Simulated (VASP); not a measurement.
## LuHg: relaxation of cell and atoms with PBEsol

The system is LuHg.

```
Lu Hg
1.0
     3.60700    0.00000    0.00000
     0.00000    3.60700    0.00000
     0.00000    0.00000    3.60700
Lu Hg
1 1
Direct
  0.50000 0.50000 0.50000
  0.00000 0.00000 0.00000
```

* Program: VASP 6.6.1
* Task: relaxation of cell and atoms
* Functional: PBEsol
* Potentials or basis: VASP PAW PBE potentials, release 64 (Lu, Hg)
* Cutoff: 600 eV
* k mesh: 12 × 12 × 12
* Occupations: gaussian, width 0.1 eV
* Spin: no spin polarisation
* Dipole correction: no
* Further INCAR settings: ALGO = Normal; EDIFF = 1e-07; IBRION = 2; EDIFFG = -0.005; NSW = 100; ISIF = 3

The relaxed volume is 23.21 Å³/atom and the relaxed cell is a = 3.594 Å, b = 3.594 Å, c = 3.594 Å, α = 90.00°, β = 90.00°, γ = 90.00°. The space group after relaxing (to 0.05 Å) is Pm-3m (No. 221), the energy gained by relaxing is 0.7 meV/atom and the ionic steps are 3. The pressure after relaxing is 0.0 GPa.

The path:
```
step  energy change (eV)  largest force (eV/Å)  pressure (GPa)  volume (Å³)
   1              0.0000                0.0000           -0.89        46.93
   2             -0.0007                0.0000            0.68        46.05
   3             -0.0014                0.0000            0.01        46.42
```

Final structure:
```yaml
crystal:
  lattice:
    - [3.59391, 0.00000, 0.00000]
    - [0.00000, 3.59391, 0.00000]
    - [0.00000, 0.00000, 3.59391]
  atoms:
    - { symbol: Lu, position: [0.50000, 0.50000, 0.50000] }
    - { symbol: Hg, position: [0.00000, 0.00000, 0.00000] }
```

Levels at points of the mesh, in eV from the Fermi level:
| k point | band 16 | band 17 | band 18 | band 19 | band 20 | band 21 | band 22 |
| --- | --- | --- | --- | --- | --- | --- | --- |
| (0.00, 0.00, 0.00) | -5.49 | -5.47 | 0.46 | 0.46 | 4.49 | 4.49 | 4.49 |
| (0.50, 0.00, 0.00) | -5.42 | -5.09 | -4.56 | 0.13 | 1.25 | 1.25 | 4.18 |
| (0.50, 0.50, 0.00) | -5.46 | -4.61 | -0.90 | -0.90 | 0.34 | 3.40 | 3.40 |
| (0.50, 0.50, 0.50) | -5.47 | -2.11 | -2.11 | -2.11 | -1.59 | 5.33 | 5.33 |

Wall time 4.6 min on 1 thread of Intel(R) Xeon(R) Platinum 8259CL CPU @ 2.50GHz (Skylake/Cascade Lake) (shared host), peak memory 0.27 GiB.

Caveat: the PAW data sets were made with another functional, which shifts forces and pressure a little; spin-orbit coupling is left out, which moves the levels of the heavy elements.
